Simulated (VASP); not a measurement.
# Ca4Ta4O13 (a cell with a defect) (Microlite) in VASP: single point with PBE

Aim: the single point of Ca4Ta4O13 (a cell with a defect) (Microlite) with PBE.

All numbers are computed with VASP 6.6.1; they aren't measurements. Logs are shortened: lines on timing, memory, paths and dates and some standing lists are left out, and cuts for length are marked.

**1. The cell of the first run**

The cell holds a defect, 21 atoms: a = 7.333 Å, b = 7.333 Å, c = 7.333 Å, α = 60.00°, β = 60.00°, γ = 60.00°.

**2. Single point, PBE (O vacancy, charge +2, ions relaxed)**

INCAR

```
PREC     = Accurate       # precision mode
ENCUT    = 520            # plane-wave cutoff, eV
EDIFF    = 1E-6           # SCF threshold, eV
ISMEAR   = -1             # smearing method
SIGMA    = 0.01           # smearing width, eV
LREAL    = Auto         
LASPH    = T              # aspherical terms in the spheres
NELM     = 100            # most SCF steps
ALGO     = Normal         # electronic algorithm
ISIF     = 2              # what is computed and relaxed
LWAVE    = F              # write WAVECAR
LCHARG   = T              # write CHGCAR
GGA      = PE             # functional
LELF     = T              # ELF
LVHAR    = T            
NBANDS   = 97             # bands
NELECT   = 160.0
```

KPOINTS

```
regular mesh
0
Gamma
  3 3 3
```

POSCAR

```
Ca4Ta4O13
1.0
    0.0000000000      5.1850000000      5.1850000000
    5.1850000000      0.0000000000      5.1850000000
    5.1850000000      5.1850000000      0.0000000000
Ca Ta O
4 4 13
Direct
    0.6323718544      0.6323718544      0.6323718544
    0.1028844367      0.6323718544      0.6323718544
    0.6323718544      0.6323718544      0.1028844367
    0.6323718544      0.1028844367      0.6323718544
    0.1249685800      0.1249685800      0.1249685800
    0.6250942599      0.1249685800      0.1249685800
    0.1249685800      0.1249685800      0.6250942599
    0.1249685800      0.6250942599      0.1249685800
    0.7500000000      0.7500000000      0.7500000000
    0.7989490163      0.2010509837      0.2010509837
    0.4463921677      0.0536078323      0.4463921677
    0.2010509837      0.7989490163      0.7989490163
    0.0536078323      0.4463921677      0.0536078323
    0.2010509837      0.7989490163      0.2010509837
    0.4463921677      0.4463921677      0.0536078323
    0.7989490163      0.2010509837      0.7989490163
    0.0536078323      0.0536078323      0.4463921677
    0.4463921677      0.0536078323      0.0536078323
    0.2010509837      0.2010509837      0.7989490163
    0.0536078323      0.4463921677      0.4463921677
    0.7989490163      0.7989490163      0.2010509837
```

Potentials or basis: VASP PAW PBE potentials, release 64 (Ca_sv, Ta_pv, O).

Launch:

```bash
cat potpaw_PBE.64/Ca_sv/POTCAR potpaw_PBE.64/Ta_pv/POTCAR potpaw_PBE.64/O/POTCAR > POTCAR
mpirun -np 1 vasp_std > vasp.out
```

OUTCAR:

```text
PREC = Accurate
   ENCUT = 520
   EDIFF = 1E-6
   ISMEAR = -1
   LREAL = Auto
   LASPH = T
   NELM = 100
   ISIF = 2
   GGA = PE
   NELECT = 160.0

 ion  position               nearest neighbor table
   1  0.632  0.632  0.632-   9 2.11
   2  0.103  0.632  0.632-   9 2.11
   3  0.632  0.632  0.103-   9 2.11
   4  0.632  0.103  0.632-   9 2.11
   5  0.125  0.125  0.125-  13 1.98  17 1.98  18 1.98  10 2.00  14 2.00  19 2.00
   6  0.625  0.125  0.125-  18 1.98  15 1.98  11 1.98  16 2.00  21 2.00  10 2.00
   7  0.125  0.125  0.625-  17 1.98  11 1.98  20 1.98  12 2.00  16 2.00  19 2.00
   8  0.125  0.625  0.125-  13 1.98  15 1.98  20 1.98  12 2.00  21 2.00  14 2.00
   9  0.750  0.750  0.750-   2 2.11   3 2.11   4 2.11   1 2.11
  10  0.799  0.201  0.201-   5 2.00   6 2.00
  11  0.446  0.054  0.446-   6 1.98   7 1.98
  12  0.201  0.799  0.799-   7 2.00   8 2.00
  13  0.054  0.446  0.054-   8 1.98   5 1.98
  14  0.201  0.799  0.201-   5 2.00   8 2.00
  15  0.446  0.446  0.054-   6 1.98   8 1.98
  16  0.799  0.201  0.799-   6 2.00   7 2.00
  17  0.054  0.054  0.446-   7 1.98   5 1.98
  18  0.446  0.054  0.054-   6 1.98   5 1.98
  19  0.201  0.201  0.799-   5 2.00   7 2.00
  20  0.054  0.446  0.446-   7 1.98   8 1.98
  21  0.799  0.799  0.201-   6 2.00   8 2.00

  LATTYP: Found a face centered cubic cell.
 ALAT       =    10.3700000000

  Lattice vectors:

 A1 = (   0.0000000000,   5.1850000000,   5.1850000000)
 A2 = (   5.1850000000,   0.0000000000,   5.1850000000)
 A3 = (   5.1850000000,   5.1850000000,   0.0000000000)

Analysis of symmetry for initial positions (statically):
=====================================================================
 Subroutine PRICEL returns:
 Original cell was already a primitive cell.

 Routine SETGRP: Setting up the symmetry group for a
 face centered cubic supercell.

 Subroutine GETGRP returns: Found 24 space group operations
 (whereof 24 operations were pure point group operations)
 out of a pool of 48 trial point group operations.

The static configuration has the point symmetry T_d .

Analysis of symmetry for dynamics (positions and initial velocities):
=====================================================================
 Subroutine PRICEL returns:
 Original cell was already a primitive cell.

 Routine SETGRP: Setting up the symmetry group for a
 face centered cubic supercell.

 Subroutine GETGRP returns: Found 24 space group operations
 (whereof 24 operations were pure point group operations)
 out of a pool of 48 trial point group operations.

The dynamic configuration has the point symmetry T_d .

 Subroutine INISYM returns: Found 24 space group operations
 (whereof 24 operations are pure point group operations),
 and found     1 'primitive' translations

----------------------------------------------------------------------------------------

                                     Primitive cell

  volume of cell :     278.7894

  direct lattice vectors                    reciprocal lattice vectors
     0.000000000  5.185000000  5.185000000    -0.096432015  0.096432015  0.096432015
     5.185000000  0.000000000  5.185000000     0.096432015 -0.096432015  0.096432015
     5.185000000  5.185000000  0.000000000     0.096432015  0.096432015 -0.096432015

  length of vectors
     7.332697321  7.332697321  7.332697321     0.167025150  0.167025150  0.167025150

  position of ions in fractional coordinates (direct lattice)
     0.632371854  0.632371854  0.632371854
     0.102884437  0.632371854  0.632371854
     0.632371854  0.632371854  0.102884437
     0.632371854  0.102884437  0.632371854
     0.124968580  0.124968580  0.124968580
     0.625094260  0.124968580  0.124968580
[... 13 lines left out ...]
     0.053607832  0.446392168  0.446392168
     0.798949016  0.798949016  0.201050984

  ion indices of the primitive-cell ions
   primitive index   ion index
                 1           1
                 2           2
                 3           3
                 4           4
                 5           5
                 6           6
[... 13 lines left out ...]
                20          20
                21          21

----------------------------------------------------------------------------------------

 KPOINTS: regular mesh

Automatic generation of k-mesh.
 Grid dimensions read from file:
 generate k-points for:    3    3    3

 Generating k-lattice:

  Cartesian coordinates                     Fractional coordinates (reciprocal lattice)
    -0.032144005  0.032144005  0.032144005     0.333333333  0.000000000  0.000000000
     0.032144005 -0.032144005  0.032144005     0.000000000  0.333333333  0.000000000
     0.032144005  0.032144005 -0.032144005     0.000000000  0.000000000  0.333333333

  Length of vectors
     0.055675050  0.055675050  0.055675050

  Shift w.r.t. Gamma in fractional coordinates (k-lattice)
     0.000000000  0.000000000  0.000000000

 Subroutine IBZKPT returns following result:
 ===========================================

 Found      4 irreducible k-points:

 Following reciprocal coordinates:
            Coordinates               Weight
  0.000000  0.000000  0.000000      1.000000
  0.333333  0.000000  0.000000      8.000000
  0.333333  0.333333  0.000000      6.000000
 -0.333333  0.333333  0.000000     12.000000
   k-points           NKPTS =      4   k-points in BZ     NKDIM =      4   number of bands    NBANDS=     97
   number of dos      NEDOS =    301   number of ions     NIONS =     21
   total plane-waves  NPLWV = 175616
   dimension x,y,z NGX =    56 NGY =   56 NGZ =   56
   dimension x,y,z NGXF=   112 NGYF=  112 NGZF=  112
   ions per type =               4   4  13
   NGX,Y,Z   is equivalent  to a cutoff of  12.70, 12.70, 12.70 a.u.
   NGXF,Y,Z  is equivalent  to a cutoff of  25.39, 25.39, 25.39 a.u.
 SYSTEM =  unknown system
   PREC   = accura    normal or accurate (medium, high low for compatibility)
   ISTART =      0    job   : 0-new  1-cont  2-samecut
   ICHARG =      2    charge: 1-file 2-atom 10-const
   ISPIN  =      1    spin polarized calculation?
   LNONCOLLINEAR =      F non collinear calculations
   LSORBIT =      F    spin-orbit coupling
   LASPH  =      T    aspherical Exc in radial PAW
   ENCUT  =  520.0 eV  38.22 Ry    6.18 a.u.  13.63 13.63 13.63*2*pi/ulx,y,z
   NELM   =    100;   NELMIN=  2; NELMDL= -5     # of ELM steps
   EDIFF  = 0.1E-05   stopping-criterion for ELM
   LREAL  =      T    real-space projection
   EDIFFG = 0.1E-04   stopping-criterion for IOM
   NSW    =      0    number of steps for IOM
   IBRION =     -1    ionic relax: 0-MD 1-quasi-New 2-CG
   NFREE  =      0    steps in history (QN), initial steepest desc. (CG)
   ISIF   =      2    stress and relaxation
   ISYM   =      2    0-nonsym 1-usesym 2-fastsym
   POTIM  = 0.5000    time-step for ionic-motion
   TEBEG  =    0.0;   TEEND  =   0.0 temperature during run
   PSTRESS=    0.0 pullay stress
   NELECT =     160.0000    total number of electrons
   NUPDOWN=      -1.0000    fix difference up-down
   EMIN   =  10.00;   EMAX   =-10.00  energy-range for DOS
   EFERMI =   0.00;   METHOD = LEGACY
   ISMEAR =    -1;   SIGMA  =   0.01  broadening in eV -4-tet -1-fermi 0-gaus
   EFERMI_NEDOS =   21; number of points for ismear=-14 and -15
   IALGO  =     38    algorithm
   IMIX   =      4    mixing-type and parameters
     AMIX     =   0.40;   BMIX     =  1.00
     AMIX_MAG =   1.60;   BMIX_MAG =  1.00
  volume/ion in A,a.u.               =      13.28        89.59
  Fermi-wavevector in a.u.,A,eV,Ry     =   1.360471  2.570918 25.182782  1.850882
  Thomas-Fermi vector in A             =   2.487131
   LORBIT       =      0    0 simple, 1 ext, 2 COOP (PROOUT), +10 PAW based schemes
   GGA     = PE    functional components
   LHFCALC =     F    Hartree Fock is set to
   AEXX    =    0.0000 exact exchange contribution
   IVDW    =     0    specifies the selected vdW correction
   LEPSILON=     F    determine dielectric tensor
   LRPA    =     F    only Hartree local field effects (RPA)
 non-spin polarized calculation
  energy-cutoff  :      520.00
  volume of cell :      278.79
 maximum number of plane-waves:      7583
 NGX is ok and might be reduce to    54
   NGX = 27   NGY = 27   NGZ = 27

 number of electron     159.9999993 magnetization

 Free energy of the ion-electron system (eV)
  ---------------------------------------------------
  ext. energy  EPLUGINS =         0.00000000
  ---------------------------------------------------
  free energy    TOTEN  =      -190.99149744 eV

  energy without entropy =     -190.99149744  energy(sigma->0) =     -190.99149744

 E-fermi :   2.1624     XC(G=0): -10.3624

 val. band max:        1.9133176836   @ k =  -0.3333   0.3333   0.0000
 cond. band min:       5.1964892504   @ k =   0.0000   0.0000   0.0000
 fundamental gap:      3.2831715668
 Fermi energy:         2.1623810703

 k-point     1 :       0.0000    0.0000    0.0000
  band No.  band energies     occupation
      1     -35.7461      2.00000
      2     -35.7072      2.00000
      3     -35.7072      2.00000
      4     -35.7072      2.00000
      5     -31.8735      2.00000
      6     -31.8024      2.00000
[... 84 lines left out ...]
     91       8.0307      0.00000
     92       8.0307      0.00000

 k-point     2 :       0.3333    0.0000    0.0000
  band No.  band energies     occupation
      1     -35.7431      2.00000
      2     -35.7105      2.00000
      3     -35.7073      2.00000
      4     -35.7073      2.00000
      5     -31.8527      2.00000
      6     -31.7918      2.00000
[... 84 lines left out ...]
     91       7.8763      0.00000
     92       7.8763      0.00000

 k-point     3 :       0.3333    0.3333    0.0000
  band No.  band energies     occupation
      1     -35.7419      2.00000
      2     -35.7118      2.00000
      3     -35.7073      2.00000
      4     -35.7073      2.00000
      5     -31.8391      2.00000
      6     -31.8068      2.00000
[... 84 lines left out ...]
     91       7.6903      0.00000
     92       8.0277      0.00000

 k-point     4 :      -0.3333    0.3333    0.0000
  band No.  band energies     occupation
      1     -35.7406      2.00000
      2     -35.7131      2.00000
      3     -35.7073      2.00000
      4     -35.7073      2.00000
      5     -31.8278      2.00000
      6     -31.7911      2.00000
[... 84 lines left out ...]
     91       7.6461      0.00000
     92       7.6808      0.00000
 [bands above 92 left out]

------------------------ aborting loop because EDIFF is reached ----------------------------------------

  FORCE on cell =-STRESS in cart. coord.  units (eV):
  Direction    XX          YY          ZZ          XY          YZ          ZX
  --------------------------------------------------------------------------------------
  -------------------------------------------------------------------------------------
  Total       -5.7624871     -5.7624871     -5.7624871      0.0000000     -0.0000000     -0.0000000
  in kB      -33.1164880    -33.1164880    -33.1164880      0.0000000     -0.0000000     -0.0000000
  external PRESSURE =     -33.1164880 kB  Pullay stress =       0.0000000 kB

 VOLUME and BASIS-vectors are now :
 -----------------------------------------------------------------------------
  energy-cutoff  :      520.00
  volume of cell :      278.79
      direct lattice vectors                 reciprocal lattice vectors
     0.000000000  5.185000000  5.185000000    -0.096432015  0.096432015  0.096432015
     5.185000000  0.000000000  5.185000000     0.096432015 -0.096432015  0.096432015
     5.185000000  5.185000000  0.000000000     0.096432015  0.096432015 -0.096432015

 POSITION                                       TOTAL-FORCE (eV/Angst)
 -----------------------------------------------------------------------------------
      6.55770      6.55770      6.55770        -0.044115     -0.044115     -0.044115
      6.55770      3.81230      3.81230        -0.044115      0.044115      0.044115
      3.81230      3.81230      6.55770         0.044115      0.044115     -0.044115
      3.81230      6.55770      3.81230         0.044115     -0.044115      0.044115
      1.29592      1.29592      1.29592         0.011751      0.011751      0.011751
      1.29592      3.88908      3.88908         0.011751     -0.011751     -0.011751
[... 13 lines left out ...]
      4.62909      2.59250      2.59250        -0.004912      0.000000      0.000000
      5.18500      5.18500      8.28510         0.000000     -0.000000     -0.049278
 -----------------------------------------------------------------------------------
    total drift:                                0.000001      0.000001      0.000001

  FREE ENERGIE OF THE ION-ELECTRON SYSTEM (eV)
  ---------------------------------------------------
  free  energy   TOTEN  =      -190.9914974447 eV

  energy  without entropy=     -190.9914974447  energy(sigma->0) =     -190.99149744
```

It took 11 min on 1 thread of Intel Xeon Platinum 8375C at 2.90GHz (Ice Lake), shared host; peak memory 0.44 GiB.

Results:

- Free energy: -190.9915 eV
- Largest force: 0.076 eV/Å
- Band gap on the k mesh: 3.28 eV, indirect (least direct gap 3.48 eV)

Forces on the atoms (eV/Å):
```
Ca  -0.044 -0.044 -0.044
Ca  -0.044  0.044  0.044
Ca   0.044  0.044 -0.044
Ca   0.044 -0.044  0.044
Ta   0.012  0.012  0.012
Ta   0.012 -0.012 -0.012
Ta  -0.012 -0.012  0.012
Ta  -0.012  0.012 -0.012
O    0.000  0.000  0.000
O    0.049  0.000  0.000
O    0.000 -0.005  0.000
O   -0.049  0.000  0.000
O    0.000  0.005  0.000
O    0.000  0.049  0.000
O    0.000  0.000 -0.005
O    0.000 -0.049  0.000
O    0.000  0.000  0.005
O    0.005  0.000  0.000
O    0.000  0.000  0.049
O   -0.005  0.000  0.000
O    0.000  0.000 -0.049
```

Levels at points of the mesh, in eV from the valence-band top:
| k point | band 78 | band 79 | band 80 | band 81 | band 82 | band 83 |
| --- | --- | --- | --- | --- | --- | --- |
| (0.00, 0.00, 0.00) | -0.20 | -0.20 | -0.20 | 3.28 | 4.00 | 4.00 |

Caveat: the cell carries a net charge on a neutralising background, which shifts energy and pressure; the cell is charged against a uniform background, so pressure and absolute levels hang on convention; spin-orbit coupling is left out, which moves the levels of the heavy elements.
